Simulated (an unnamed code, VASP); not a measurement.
**Cross-check of WS2 (Tungstenite) between VASP and the unnamed code**

Aim: how closely do two programs agree when they are given the same cell, functional and k mesh? The cell is taken from a series of VASP runs on this material, whose earlier steps may have relaxed, scaled or displaced it; both programs get it as it stands.

Calculated with the unnamed code; plane waves, with VASP 6.6.1 beside it; zone-centre phonons at LDA.

## 1. Set-up

The structure is trigonal, space group R3m (No. 160). Conventional cell: a = 3.158 Å, b = 3.158 Å, c = 18.490 Å, α = 90.00°, β = 90.00°, γ = 120.00°. Nearest to W lie 6 S at 2.39 Å. S has 3 W at 2.39 Å nearest. Nearest to S lie 3 W at 2.39 Å. Farther neighbours and most contacts between anions are not listed.

## 2. The unnamed code: zone-centre phonons, LDA

The unnamed code runs on its default PAW (the set named soft_2) files.

Second derivatives magnify differences that forces hide, and they need a tight electronic threshold.

The input, input.yaml:

```yaml
crystal:
  lattice:
    - [1.579, 0.9116360751, 6.1633333333]
    - [-1.579, 0.9116360751, 6.1633333333]
    - [0.0, -1.8232721501, 6.1633333333]
  atoms:
    - { symbol: W, position: [0.9993329089, 0.9993329089, 0.9993329089] }
    - { symbol: S, position: [0.5820875814, 0.5820875814, 0.5820875814] }
    - { symbol: S, position: [0.7498795098, 0.7498795098, 0.7498795098] }
hamiltonian:
  xc: lda
  pseudopotentials: { kind: paw }
kpoints:
  mp_grid: { grid: [12, 12, 12] }
scf:
  occupations: { method: fixed }
phonons:
  method: dfpt
  qpoints: [[0, 0, 0]]
  dielectric: true
  rigid_motions: translations
```

On the command line:

```bash
dft run input.yaml --threads 4 --pin off --max-ram 9216MiB --backend cpu --events-out ev --progress --plain --runs-dir out
```

Numbers of over 12 decimals in the logs are rounded to 6 here.

Log:

```text
Engine: dft, aarch64-unknown-linux-gnu
Pseudopotentials: kind: paw
Pseudopotential: W, paw, valence charge 14, recommended cutoff 420 eV (normal), W.paw
Pseudopotential: S, paw, valence charge 6, recommended cutoff 420 eV (normal), S.paw
Functional definition: SPW92
  exchange = slater_x
  correlation = pw_c
Crystal: 3 atoms, lattice volume = 53.232 Å³
Basis set: ecut = 420 eV, 1011 PW (Γ), exchange–correlation on 90×90×90 points (8 copies of the dense FFT grid, shifted against one another)
Bands: 17, of which v1, the nominal top of the filled ones, is band 13 counted from 1 (12 counted from 0)
Symmetry: 6 space group operations
k-points: 476 of 1728 (irreducible under 2 space group operations, time reversal used)
Non-local potential: W, projectors of the file, l = 0: 3, l = 1: 2, l = 2: 2, l = 3: 1
Non-local potential: S, projectors of the file, l = 0: 2, l = 1: 2, l = 2: 2
PAW form: soft (Blöchl's): semilocal exchange-correlation on the pseudo side does not see the compensation charge
PAW frozen core: W, regenerated for the run's functional, and the local potential with it (the file was generated under x = pbe(κ = 0.804, μ = 0.219515), c = pbe(β = 0.066725))
PAW frozen core: S, regenerated for the run's functional, and the local potential with it (the file was generated under x = pbe(κ = 0.804, μ = 0.219515), c = pbe(β = 0.066725))
PAW one-centre angular grid: W, 590 points (default); XC on 64 Gauss nodes
PAW one-centre angular grid: S, 110 points (default); XC on 64 Gauss nodes
Initial density: superposition of atomic densities (neutral atoms: chi_scale 0, normalization atom), corrected by the library's trained network
Initial wavefunctions: pseudopotential atomic-orbital guess
Functional: x = slater, c = lda
SCF iter   1: F=—  HF=-11871.688252 eV  |F-HF|=—  |Δ(HF+E_count)|=         —  Δρ=1.00e-2  dr2=8.40e-2  ethr=1.77e-3  ⟨swp⟩=5.0  Hψ=40115  notcnv=0  defer=814
preconditioner: auto → none  [insulator: Δε(μ)=0.964 eV  Ē_g=8.770 eV  n_scr=16 (ndim 8)  ℏωp=21.6 eV  f_vac=0.017  ε∞_Penn≈7.1]
SCF iter   2: F=—  HF=-11871.713548 eV  |F-HF|=—  |Δ(HF+E_count)|=   2.53e-2  Δρ=1.14e-2  dr2=2.37e-1  ethr=3.23e-4  ⟨swp⟩=3.7  Hψ=18313  notcnv=0  defer=945  recentre
SCF iter   3: F=—  HF=-11871.675578 eV  |F-HF|=—  |Δ(HF+E_count)|=   3.80e-2  Δρ=4.39e-3  dr2=7.73e-3  ethr=3.23e-4  ⟨swp⟩=2.3  Hψ=12555  notcnv=0  defer=938
SCF iter   4: F=—  HF=-11871.674940 eV  |F-HF|=—  |Δ(HF+E_count)|=   6.38e-4  Δρ=9.81e-4  dr2=2.08e-4  ethr=2.97e-5  ⟨swp⟩=2.2  Hψ=11767  notcnv=0  defer=950
SCF iter   5: F=—  HF=-11871.674966 eV  |F-HF|=—  |Δ(HF+E_count)|=   2.60e-5  Δρ=1.56e-4  dr2=2.22e-5  ethr=7.98e-7  ⟨swp⟩=2.1  Hψ=11379  notcnv=0  defer=704
SCF iter   6: F=—  HF=-11871.674964 eV  |F-HF|=—  |Δ(HF+E_count)|=   2.39e-6  Δρ=1.01e-4  dr2=2.55e-6  ethr=8.53e-8  ⟨swp⟩=2.0  Hψ=11171  notcnv=0  defer=107
SCF iter   7: F=—  HF=-11871.674915 eV  |F-HF|=—  |Δ(HF+E_count)|=   4.84e-5  Δρ=2.30e-5  dr2=1.54e-7  ethr=9.82e-9  ⟨swp⟩=2.1  Hψ=12086  notcnv=0  defer=17
SCF iter   8: F=—  HF=-11871.674915 eV  |F-HF|=—  |Δ(HF+E_count)|=   1.30e-9  Δρ=6.62e-6  dr2=2.09e-8  ethr=5.92e-10  ⟨swp⟩=2.5  Hψ=11809  notcnv=0  defer=17
SCF iter   9: F=—  HF=-11871.674915 eV  |F-HF|=—  |Δ(HF+E_count)|=   4.88e-9  Δρ=7.14e-7  dr2=2.06e-10  ethr=8.03e-11  ⟨swp⟩=2.0  Hψ=12370  notcnv=0  defer=17
SCF iter  10: F=-11871.674915 eV  HF=-11871.674915 eV  |F-HF|=0.00e0  |Δ(HF+E_count)|=  1.46e-11  Δρ=1.84e-7  dr2=1.28e-11  ethr=1.00e-12  ⟨swp⟩=8.7  Hψ=51325  notcnv=0
SCF 1 converged in 10 iterations: F = -11871.674915 eV  dr2 = 1.28e-11
  greatest PAW one-centre occupation: 1.000 electrons in one spin orbital (limit 2), on the W atom at site 0 (counted from 0), in its partial waves of l = 0
NSCF: frozen V_eff on 5 k-points
DFPT response loops at Γ: preconditioner auto → Resta (q_TF=auto, 2.421 Å⁻¹)  ε∞=7.9 (no band partly filled); β = 1.00, the filter's whole step (`scf.mixing.beta` (0.50) is not read by the response loops at its default; to damp them type it under 1.00, their step now; it binds the ground state too); Broyden in place of MSR1
── the response to a field inside a basis, on 12×12×12 k-points: an SCF that follows is theirs, and a resumed run solves both again ──
Bands: 14, of which v1, the nominal top of the filled ones, is band 13 counted from 1 (12 counted from 0)
k-points: 182 of 1728 (time reversal used)
Initial density: handed on by an earlier stage of this run
Initial wavefunctions: pseudopotential atomic-orbital guess (no wavefunctions were taken with the density)
Eigensolver: Dense (182 Hₖ)
SCF iter   1: F=—  HF=-11871.670281 eV  |F-HF|=—  |Δ(HF+E_count)|=         —  Δρ=1.50e-4  dr2=1.97e-6  ethr=1.00e-1
preconditioner: auto → none  [insulator: Δε(μ)=0.983 eV  Ē_g=7.860 eV  n_scr=16 (ndim 8)  ℏωp=21.6 eV  f_vac=0.012  ε∞_Penn≈8.5]
SCF iter   2: F=—  HF=-11871.670282 eV  |F-HF|=—  |Δ(HF+E_count)|=   6.81e-7  Δρ=7.42e-5  dr2=4.93e-7  ethr=7.57e-9
SCF iter   3: F=—  HF=-11871.670283 eV  |F-HF|=—  |Δ(HF+E_count)|=   4.83e-7  Δρ=2.73e-5  dr2=1.41e-6  ethr=1.90e-9  recentre
SCF iter   4: F=-11871.670282 eV  HF=-11871.670282 eV  |F-HF|=1.26e-9  |Δ(HF+E_count)|=   2.28e-7  Δρ=3.25e-6  dr2=2.54e-9  ethr=1.90e-9
SCF 1 converged in 4 iterations: F = -11871.670282 eV  dr2 = 2.54e-9
DFPT response loops at Γ: preconditioner auto → Resta (q_TF=auto, 2.421 Å⁻¹)  ε∞=7.8 (no band partly filled); β = 1.00, the filter's whole step (`scf.mixing.beta` (0.50) is not read by the response loops at its default; to damp them type it under 1.00, their step now; it binds the ground state too); Broyden in place of MSR1
SCF converged after 10 iterations
Free energy (F): -11871.674915 eV
Harris-Foulkes:  -11871.674915 eV  (|F-HF|=0.00e0)
Internal energy: -11871.674915 eV  (E = F + TS)
E sigma→0 (E₀):  -11871.674915 eV
Fermi energy:    11.523733 eV
--- Per-component energies (eV) ---
  E_band       = -193.501947
  E_kinetic    = 668.842507
  E_local      = -1787.013234  (includes V_loc(G=0)·N_el)
  E_nonlocal   = 65.250997
  E_hartree    = 708.767060
  E_xc         = -459.251212
  E_vxc        = -416.588142  (∫ρ·V_xc dr)
  E_paw        = -9447.401277  (= ΣΔE_a)
  E_vpaw       = -141.528144  (= ΣTr[D̂ρ^β])
  E_aug_tail   = -0.000068  (compensation charges beyond the density's cutoff)
  E_ewald      = -1621.459238
  E_core_change = 0.589548  (= ΣΔE_core)
  E_smearing   = -0.000000  (= −TS)
  E_closure    = 0.000000  (closes the sum)
  Σ components = -11871.674915   (vs F -11871.674915, Δ=0.00e0)
--- Band table (eV; the first three rows and the last of 476) ---
  k-point 0: bands = [... 9 lower, 9.1179, 9.1179, 9.9942, 10.2405, 13.6824, 13.6824, 14.0261, 14.0261]
  k-point 1: bands = [... 9 lower, 8.6725, 8.9298, 10.0821, 10.3318, 13.6008, 13.6720, 13.8720, 13.9507]
  k-point 2: bands = [... 9 lower, 8.3078, 8.4934, 9.9815, 10.2591, 13.0047, 13.6874, 13.8220, 14.3971]
  k-point 475: bands = [... 9 lower, 7.8382, 9.1497, 9.1497, 11.5237, 13.7724, 13.7724, 13.8913, 13.8913]
--- Phonons (Γ-DFPT): 6 representative perturbations + reference, on 476 of 1728 k-points (Σ response iterations 18) ---
  k mesh reduced under 2 symmetry operations, with k and −k counted as one. Each operation leaves every solved perturbation unchanged. A smaller set is not considered because the run solves the response to a homogeneous field
  ASR residual: 6.656e-5 → 0.000e0 eV/Å²; symmetrization residual: 2.893e-6 eV/Å²
  ASR residual per site (eV/Å²): 1.77e-5 3.05e-5 6.66e-5
  Γ frequencies (cm⁻¹): 0.00 0.00 0.00 297.43 297.43 354.31 354.31 419.28 433.13
  ε∞ (high-frequency dielectric tensor):
       14.027541     0.000000     0.000000
        0.000000    14.027541    -0.000000
        0.000000    -0.000000     6.254610
  ε⁰ (static dielectric tensor: ions relaxed, cell fixed):
       14.096091    -0.000000    -0.000000
       -0.000000    14.096091    -0.000000
       -0.000000    -0.000000     6.288341
  ε⁰ − ε∞ (ionic part):
        0.068550    -0.000000    -0.000000
       -0.000000     0.068550    -0.000000
       -0.000000    -0.000000     0.033732
  softest optical mode at Γ: 297.43 cm⁻¹; the repairs (sum rule, projections) moved no ω² at Γ by more than (0.89 cm⁻¹)²
  Born effective charges Z* (e; rows j = field, columns β = displacement):
    site 0:
        -0.66516    0.00000    0.00000
         0.00000   -0.66516    0.00000
        -0.00000    0.00000   -0.56621
    site 1:
         0.32674    0.00000    0.00000
        -0.00000    0.32674   -0.00000
        -0.00000   -0.00000    0.24296
    site 2:
         0.33841    0.00000    0.00000
         0.00000    0.33841   -0.00000
         0.00000   -0.00000    0.32324
  Z* charge neutrality: 1.265e-3 e pre-enforcement
  solved inside a basis spanned on kpoints, on 12×12×12 k-points, its susceptibility summed on 16×16×16: ε∞ is read to err by 4.4e-2, Z* by 1.5e-2 e (field_mesh: kpoints solves on kpoints); Z* is corrected for what the basis lacks
  optical modes at Γ without the LO–TO term, one row a degenerate level:
      ω (cm⁻¹)  modes    IR ((D/Å)²/amu)
        297.43      2             0.0001
        354.31      2             0.4294
        419.28      1             0.0005
        433.13      1             0.1574
  optical modes at Γ + LO–TO along q̂ = [1.0000, 0.0000, 0.0000]:
      ω (cm⁻¹)  modes    IR ((D/Å)²/amu)
        297.43      1             0.0000
        297.43      1             0.0000
[...]
optical modes at Γ + LO–TO along q̂ = [0.0000, 1.0000, 0.0000]:
      ω (cm⁻¹)  modes    IR ((D/Å)²/amu)
[...]
354.31      1             0.2147
        355.18      1             0.2147
        419.28      1             0.0005
        433.13      1             0.1574
  optical modes at Γ + LO–TO along q̂ = [0.0000, 0.0000, 1.0000]:
      ω (cm⁻¹)  modes    IR ((D/Å)²/amu)
        297.43      2             0.0001
        354.31      2             0.4294
        419.28      1             0.0005
        434.29      1             0.1574
--- Phonons (arbitrary-q DFPT): 1 explicit q-point ---
  q = [0, 0, 0] (of the zone-centre solve; hermiticity 1.28e-7, symmetrization 4.41e-8): -0.00 -0.00 0.00 297.43 297.43 354.31 354.31 419.28 433.13
  sum rule: each row above includes the acoustic sum rule's correction from the zone centre's row sums; it moved no ω² by more than (0.75 cm⁻¹)²
```

Wall time 3.8 min (4 threads of Arm Neoverse V1, shared host); peak memory 1.8 GiB.

In the SCF lines HF is the Harris–Foulkes energy and dr2 the Hartree energy of the density residual, in eV; the loop may stop once dr2 is under the threshold and the program's other checks hold. Hψ counts applications of the Hamiltonian.

(Part 1 of 3 ends here.)

[Lines on the potential files, build, host, timing and source positions are cut from VASP's logs without a mark.]

[Logs are printed without paths, hosts, clocks, repeated set-up lines and the standing remarks that a program may print on its own settings, such as how far it seeks lower states.]

[Hosts, paths, dates, database ids (printed as entryN), source tags and the programs' standing remarks are cut or masked in the printed files.]
